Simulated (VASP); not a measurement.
# GaAgP2Se6 (P-31c) in VASP: electric field gradients with r2SCAN

Aim: the electric field gradients of GaAgP2Se6 with r2SCAN.

Everything below comes from runs of VASP 6.6.1. Logs are shortened: lines on timing, memory, paths and dates and some standing lists are left out, and cuts for length are marked.

## (1) The cell of the first run

Symmetry: P-31c, No. 163, trigonal system. The conventional cell has a = 6.392 Å, b = 6.392 Å, c = 13.845 Å, α = 90.00°, β = 90.00°, γ = 120.00°. Ga (site symmetry 32) has 6 Se at 2.62 Å within 3.5 Å. Ag (site symmetry 32) has 6 Se at 2.87 Å and 3 Ga at 3.69 Å and 6 P at 3.85 Å within 3.9 Å. Within 2.9 Å of P (site symmetry 3) lie 3 Se at 2.20 Å and 1 P at 2.22 Å. Within 2.9 Å of Se (site symmetry 1) lie 1 P at 2.20 Å and 1 Ga at 2.62 Å and 1 Ag at 2.87 Å.

## (2) Electric field gradients, r2SCAN

POSCAR

```
GaAgP2Se6
1.0
    6.3922623536      0.0000000000      0.0000000000
   -3.1961311768      5.5358615859      0.0000000000
    0.0000000000      0.0000000000     13.8450113900
Ga Ag P Se
2 2 4 12
Direct
    0.0000000000      0.0000000000      0.2500000000
    0.0000000000      0.0000000000      0.7500000000
    0.3333333333      0.6666666667      0.7500000000
    0.6666666667      0.3333333333      0.2500000000
    0.6666666667      0.3333333333      0.6698001000
    0.6666666667      0.3333333333      0.8301999000
    0.3333333333      0.6666666667      0.3301999000
    0.3333333333      0.6666666667      0.1698001000
    0.6794678100      0.9803351900      0.1263164400
    0.6794678100      0.6991326200      0.3736835600
    0.3008673800      0.3205321900      0.1263164400
    0.3008673800      0.9803351900      0.3736835600
    0.6991326200      0.6794678100      0.8736835600
    0.3205321900      0.0196648100      0.8736835600
    0.9803351900      0.3008673800      0.8736835600
    0.3205321900      0.3008673800      0.6263164400
    0.9803351900      0.6794678100      0.6263164400
    0.6991326200      0.0196648100      0.6263164400
    0.0196648100      0.3205321900      0.3736835600
    0.0196648100      0.6991326200      0.1263164400
```

INCAR.step1

```
SYSTEM = GaAgP2Se6
  ALGO = Normal
  EDIFF = 1E-4
  ENCUT = 520
  GGA = PE
  ISMEAR = -1
  LASPH = .True.
  LCHARG = .False.
  LREAL = Auto
  LWAVE = .True.
  NBANDS = 86
  NELM = 100
  PREC = Accurate
  SIGMA = 0.02
```

INCAR.step2

```
SYSTEM = GaAgP2Se6
  ALGO = Normal
  EDIFF = 1E-8
  ENCUT = 520
  ISIF = 2
  ISMEAR = -1
  ISTART = 1
  LASPH = .True.
  LCHARG = .False.
  LEFG = .True.
  LMIXTAU = .True.
  LREAL = Auto
  LWAVE = .False.
  METAGGA = R2SCAN
  NBANDS = 86
  NELM = 100
  PREC = Accurate
  SIGMA = 0.02
```

KPOINTS

```
k-points
0
Gamma
  5 5 2
  0 0 0
```

Potentials or basis: VASP PAW PBE potentials, release 64 (Ga_d, Ag, P, Se).

Command:

```bash
> cat potpaw_PBE.64/Ga_d/POTCAR potpaw_PBE.64/Ag/POTCAR potpaw_PBE.64/P/POTCAR potpaw_PBE.64/Se/POTCAR > POTCAR
> cp INCAR.step1 INCAR
> mpirun -np 1 vasp_std > vasp.out
> cp INCAR.step2 INCAR
> mpirun -np 1 vasp_std > vasp.out
```

OUTCAR:

```text
SYSTEM = GaAgP2Se6
   EDIFF = 1E-8
   ENCUT = 520
   ISIF = 2
   ISMEAR = -1
   ISTART = 1
   LASPH = .True.
   LREAL = Auto
   METAGGA = R2SCAN
   NELM = 100
   PREC = Accurate

 ion  position               nearest neighbor table
   1  0.000  0.000  0.250-   9 2.62  12 2.62  10 2.62  20 2.62  11 2.62  19 2.62
   2  0.000  0.000  0.750-  14 2.62  18 2.62  16 2.62  15 2.62  13 2.62  17 2.62
   3  0.333  0.667  0.750-  17 2.87  14 2.87  18 2.87  15 2.87  13 2.87  16 2.87
   4  0.667  0.333  0.250-  19 2.87   9 2.87  12 2.87  20 2.87  11 2.87  10 2.87
   5  0.667  0.333  0.670-  18 2.20  17 2.20  16 2.20   6 2.22
   6  0.667  0.333  0.830-  15 2.20  14 2.20  13 2.20   5 2.22
   7  0.333  0.667  0.330-  12 2.20  19 2.20  10 2.20   8 2.22
   8  0.333  0.667  0.170-  20 2.20   9 2.20  11 2.20   7 2.22
   9  0.679  0.980  0.126-   8 2.20   1 2.62   4 2.87
  10  0.679  0.699  0.374-   7 2.20   1 2.62   4 2.87
  11  0.301  0.321  0.126-   8 2.20   1 2.62   4 2.87
  12  0.301  0.980  0.374-   7 2.20   1 2.62   4 2.87
  13  0.699  0.679  0.874-   6 2.20   2 2.62   3 2.87
  14  0.321  0.020  0.874-   6 2.20   2 2.62   3 2.87
  15  0.980  0.301  0.874-   6 2.20   2 2.62   3 2.87
  16  0.321  0.301  0.626-   5 2.20   2 2.62   3 2.87
  17  0.980  0.679  0.626-   5 2.20   2 2.62   3 2.87
  18  0.699  0.020  0.626-   5 2.20   2 2.62   3 2.87
  19  0.020  0.321  0.374-   7 2.20   1 2.62   4 2.87
  20  0.020  0.699  0.126-   8 2.20   1 2.62   4 2.87

  LATTYP: Found a hexagonal cell.
 ALAT       =     6.3922623536
 C/A-ratio  =     2.1659016204

  Lattice vectors:

 A1 = (   6.3922623536,   0.0000000000,   0.0000000000)
 A2 = (  -3.1961311768,   5.5358615859,   0.0000000000)
 A3 = (   0.0000000000,   0.0000000000,  13.8450113900)

Analysis of symmetry for initial positions (statically):
=====================================================================
 Subroutine PRICEL returns:
 Original cell was already a primitive cell.

 Routine SETGRP: Setting up the symmetry group for a
 hexagonal supercell.

 Subroutine GETGRP returns: Found 12 space group operations
 (whereof  6 operations were pure point group operations)
 out of a pool of 24 trial point group operations.

The static configuration has the point symmetry S_6 .
 The point group associated with its full space group is D_3d.

Analysis of symmetry for dynamics (positions and initial velocities):
=====================================================================
 Subroutine PRICEL returns:
 Original cell was already a primitive cell.

 Routine SETGRP: Setting up the symmetry group for a
 hexagonal supercell.

 Subroutine GETGRP returns: Found 12 space group operations
 (whereof  6 operations were pure point group operations)
 out of a pool of 24 trial point group operations.

The dynamic configuration has the point symmetry S_6 .
 The point group associated with its full space group is D_3d.

 Subroutine INISYM returns: Found 12 space group operations
 (whereof  6 operations are pure point group operations),
 and found     1 'primitive' translations

----------------------------------------------------------------------------------------

                                     Primitive cell

  volume of cell :     489.9290

  direct lattice vectors                    reciprocal lattice vectors
     6.392262354  0.000000000  0.000000000     0.156439136  0.090320177  0.000000000
    -3.196131177  5.535861586  0.000000000     0.000000000  0.180640355  0.000000000
     0.000000000  0.000000000 13.845011390     0.000000000  0.000000000  0.072228182

  length of vectors
     6.392262354  6.392262354 13.845011390     0.180640355  0.180640355  0.072228182

[... 100 lines left out ...]
   NELM   =    100;   NELMIN=  2; NELMDL=  0     # of ELM steps
   EDIFF  = 0.1E-07   stopping-criterion for ELM
   LREAL  =      T    real-space projection
   EDIFFG = 0.1E-06   stopping-criterion for IOM
   NSW    =      0    number of steps for IOM
   IBRION =     -1    ionic relax: 0-MD 1-quasi-New 2-CG
   NFREE  =      0    steps in history (QN), initial steepest desc. (CG)
   ISIF   =      2    stress and relaxation
   ISYM   =      2    0-nonsym 1-usesym 2-fastsym
   POTIM  = 0.5000    time-step for ionic-motion
   TEBEG  =    0.0;   TEEND  =   0.0 temperature during run
   PSTRESS=    0.0 pullay stress
   NELECT =     140.0000    total number of electrons
   NUPDOWN=      -1.0000    fix difference up-down
   EMIN   =  10.00;   EMAX   =-10.00  energy-range for DOS
   EFERMI =   0.00;   METHOD = LEGACY
   ISMEAR =    -1;   SIGMA  =   0.02  broadening in eV -4-tet -1-fermi 0-gaus
   EFERMI_NEDOS =   21; number of points for ismear=-14 and -15
   IALGO  =     38    algorithm
   IMIX   =      4    mixing-type and parameters
     AMIX     =   0.40;   BMIX     =  1.00
     AMIX_MAG =   1.60;   BMIX_MAG =  1.00
  volume/ion in A,a.u.               =      24.50       165.31
  Fermi-wavevector in a.u.,A,eV,Ry     =   1.078300  2.037692 15.819928  1.162732
  Thomas-Fermi vector in A             =   2.214235
   LORBIT       =      0    0 simple, 1 ext, 2 COOP (PROOUT), +10 PAW based schemes
   METAGGA = R2SCAN    functional components
   LHFCALC =     F    Hartree Fock is set to
   AEXX    =    0.0000 exact exchange contribution
   IVDW    =     0    specifies the selected vdW correction
   LEPSILON=     F    determine dielectric tensor
   LRPA    =     F    only Hartree local field effects (RPA)
 non-spin polarized calculation
  energy-cutoff  :      520.00
  volume of cell :      489.93
 maximum number of plane-waves:     13238
 NGX is ok and might be reduce to    48
   NGX = 23   NGY = 23   NGZ = 51

 number of electron     140.0000008 magnetization

 Free energy of the ion-electron system (eV)
  ---------------------------------------------------
  ext. energy  EPLUGINS =         0.00000000
  ---------------------------------------------------
  free energy    TOTEN  =      -278.80435523 eV

  energy without entropy =     -278.80435523  energy(sigma->0) =     -278.80435523

 E-fermi :   3.5346     XC(G=0):  -9.6308

 val. band max:        3.0628709054   @ k =   0.4000   0.2000   0.0000
 cond. band min:       3.9664335516   @ k =   0.0000   0.0000   0.0000
 fundamental gap:      0.9035626462
 Fermi energy:         3.5345651088

 k-point     1 :       0.0000    0.0000    0.0000
  band No.  band energies     occupation
      1     -13.2715      2.00000
      2     -13.2193      2.00000
      3     -12.4435      2.00000
      4     -12.4434      2.00000
      5     -12.4428      2.00000
      6     -12.4427      2.00000
[... 839 lines left out ...]
     81       6.4011      0.00000
     82       6.5401      0.00000
 [bands above 82 left out]

------------------------ aborting loop because EDIFF is reached ----------------------------------------

  FORCE on cell =-STRESS in cart. coord.  units (eV):
  Direction    XX          YY          ZZ          XY          YZ          ZX
  --------------------------------------------------------------------------------------
  -------------------------------------------------------------------------------------
  Total        0.9542068      0.9542068      1.2779486      0.0000000      0.0000000      0.0000000
  in kB        3.1204697      3.1204697      4.1791777      0.0000000      0.0000000      0.0000000
  external PRESSURE =       3.4733723 kB  Pullay stress =       0.0000000 kB

 VOLUME and BASIS-vectors are now :
 -----------------------------------------------------------------------------
  energy-cutoff  :      520.00
  volume of cell :      489.93
      direct lattice vectors                 reciprocal lattice vectors
     6.392262354  0.000000000  0.000000000     0.156439136  0.090320177  0.000000000
    -3.196131177  5.535861586  0.000000000     0.000000000  0.180640355  0.000000000
     0.000000000  0.000000000 13.845011390     0.000000000  0.000000000  0.072228182

 POSITION                                       TOTAL-FORCE (eV/Angst)
 -----------------------------------------------------------------------------------
      0.00000      0.00000      3.46125         0.000000     -0.000000     -0.000000
      0.00000      0.00000     10.38376         0.000000      0.000000     -0.000000
     -0.00000      3.69057     10.38376         0.000000     -0.000000     -0.000000
      3.19613      1.84529      3.46125         0.000000      0.000000     -0.000000
      3.19613      1.84529      9.27339         0.000000     -0.000000     -0.157607
      3.19613      1.84529     11.49413         0.000000      0.000000      0.157607
[... 12 lines left out ...]
     -0.89876      1.77442      5.17365        -0.000507      0.014589      0.001048
     -2.10882      3.87030      1.74885         0.012381     -0.007734     -0.001048
 -----------------------------------------------------------------------------------
    total drift:                                0.000000      0.000000      0.000000

  FREE ENERGIE OF THE ION-ELECTRON SYSTEM (eV)
  ---------------------------------------------------
  free  energy   TOTEN  =      -278.8043552297 eV

  energy  without entropy=     -278.8043552297  energy(sigma->0) =     -278.80435523

 Electric field gradients (V/A^2)
---------------------------------------------------------------------
 ion       V_xx      V_yy      V_zz      V_xy      V_xz      V_yz
---------------------------------------------------------------------
   1       6.605     6.612   -13.216     0.006     0.000     0.000
   2       6.605     6.612   -13.216     0.006     0.000     0.000
   3       6.783     6.782   -13.566    -0.001    -0.000    -0.000
   4       6.783     6.782   -13.566    -0.001    -0.000    -0.000
   5       0.604     0.605    -1.209     0.001    -0.000    -0.000
   6       0.604     0.605    -1.209     0.001    -0.000    -0.000
[... 12 lines left out ...]
  19    -153.103   304.354  -151.252   223.540  -114.251   -72.326
  20     383.581  -232.329  -151.252   -86.315   119.762    62.781
---------------------------------------------------------------------

 Electric field gradients after diagonalization (V/A^2)
 (convention: |V_zz| > |V_xx| > |V_yy|)
----------------------------------------------------------------------
 ion       V_xx      V_yy      V_zz     asymmetry (V_yy - V_xx)/ V_zz
----------------------------------------------------------------------
   1       6.615     6.601   -13.216       0.001
   2       6.615     6.601   -13.216       0.001
   3       6.784     6.782   -13.566       0.000
   4       6.784     6.782   -13.566       0.000
   5       0.605     0.604    -1.209       0.001
   6       0.605     0.604    -1.209       0.001
[... 12 lines left out ...]
  19    -293.601  -123.528   417.129       0.408
  20    -293.601  -123.528   417.129       0.408
----------------------------------------------------------------------

           NMR quadrupolar parameters

 Cq : quadrupolar parameter    Cq=e*Q*V_zz/h
 eta: asymmetry parameters     (V_yy - V_xx)/ V_zz
 Q  : nuclear electric quadrupole moment in mb (millibarn)
----------------------------------------------------------------------
 ion       Cq(MHz)       eta       Q (mb)
----------------------------------------------------------------------
   1      -0.032       0.001       1.000
   2      -0.032       0.001       1.000
   3      -0.033       0.000       1.000
   4      -0.033       0.000       1.000
   5      -0.003       0.001       1.000
   6      -0.003       0.001       1.000
[... 12 lines left out ...]
  19       1.009       0.408       1.000
  20       1.009       0.408       1.000
----------------------------------------------------------------------
```

It took 53 min on 1 thread of AMD EPYC 7R13 (Zen 3), shared host; peak memory 0.76 GiB.

What came out:

- Free energy: -278.8044 eV
- Pressure: 0.3 GPa
- Largest force: 0.158 eV/Å
- Band gap on the k mesh: 0.90 eV (least direct gap 0.97 eV)
- Largest electric field gradient by atom: Ga -13.2; Ag -13.6; P -1.2; Se +417.1 V/Å²

Forces in eV/Å, atoms in the order of the input:
```
Ga   0.000  0.000  0.000
Ga   0.000  0.000  0.000
Ag   0.000  0.000  0.000
Ag   0.000  0.000  0.000
P    0.000  0.000 -0.158
P    0.000  0.000  0.158
P    0.000  0.000  0.158
P    0.000  0.000 -0.158
Se  -0.013 -0.007 -0.001
Se  -0.012 -0.008  0.001
Se   0.001  0.015 -0.001
Se   0.013 -0.007  0.001
Se  -0.001 -0.015  0.001
Se   0.013  0.007  0.001
Se  -0.012  0.008  0.001
Se   0.012  0.008 -0.001
Se   0.001 -0.015 -0.001
Se  -0.013  0.007 -0.001
Se  -0.001  0.015  0.001
Se   0.012 -0.008 -0.001
```

Levels at points of the mesh, in eV from the valence-band top:
| k point | band 68 | band 69 | band 70 | band 71 | band 72 | band 73 |
| --- | --- | --- | --- | --- | --- | --- |
| (0.00, 0.00, 0.00) | -0.19 | -0.07 | -0.07 | 0.90 | 1.64 | 2.36 |
| (0.00, 0.00, 0.50) | -0.14 | -0.14 | -0.14 | 1.32 | 1.32 | 2.33 |

Electric field gradients, principal values (V/Å²):
```tsv
atom	least	middle	greatest (by size)
1 Ga	6.601	6.615	-13.216
2 Ga	6.601	6.615	-13.216
3 Ag	6.782	6.784	-13.566
4 Ag	6.782	6.784	-13.566
5 P	0.604	0.605	-1.209
6 P	0.604	0.605	-1.209
7 P	0.604	0.605	-1.209
8 P	0.604	0.605	-1.209
9 Se	-123.528	-293.601	417.129
10 Se	-123.528	-293.601	417.129
11 Se	-123.528	-293.601	417.129
12 Se	-123.528	-293.601	417.129
13 Se	-123.528	-293.601	417.129
14 Se	-123.528	-293.601	417.129
15 Se	-123.528	-293.601	417.129
16 Se	-123.528	-293.601	417.129
17 Se	-123.528	-293.601	417.129
18 Se	-123.528	-293.601	417.129
19 Se	-123.528	-293.601	417.129
20 Se	-123.528	-293.601	417.129
```

Caveat: without QUAD_EFG the Cq values of the log hold for a quadrupole moment of 1 mb, not for the nuclei; the PAW data sets were made with another functional, which shifts forces and pressure a little.
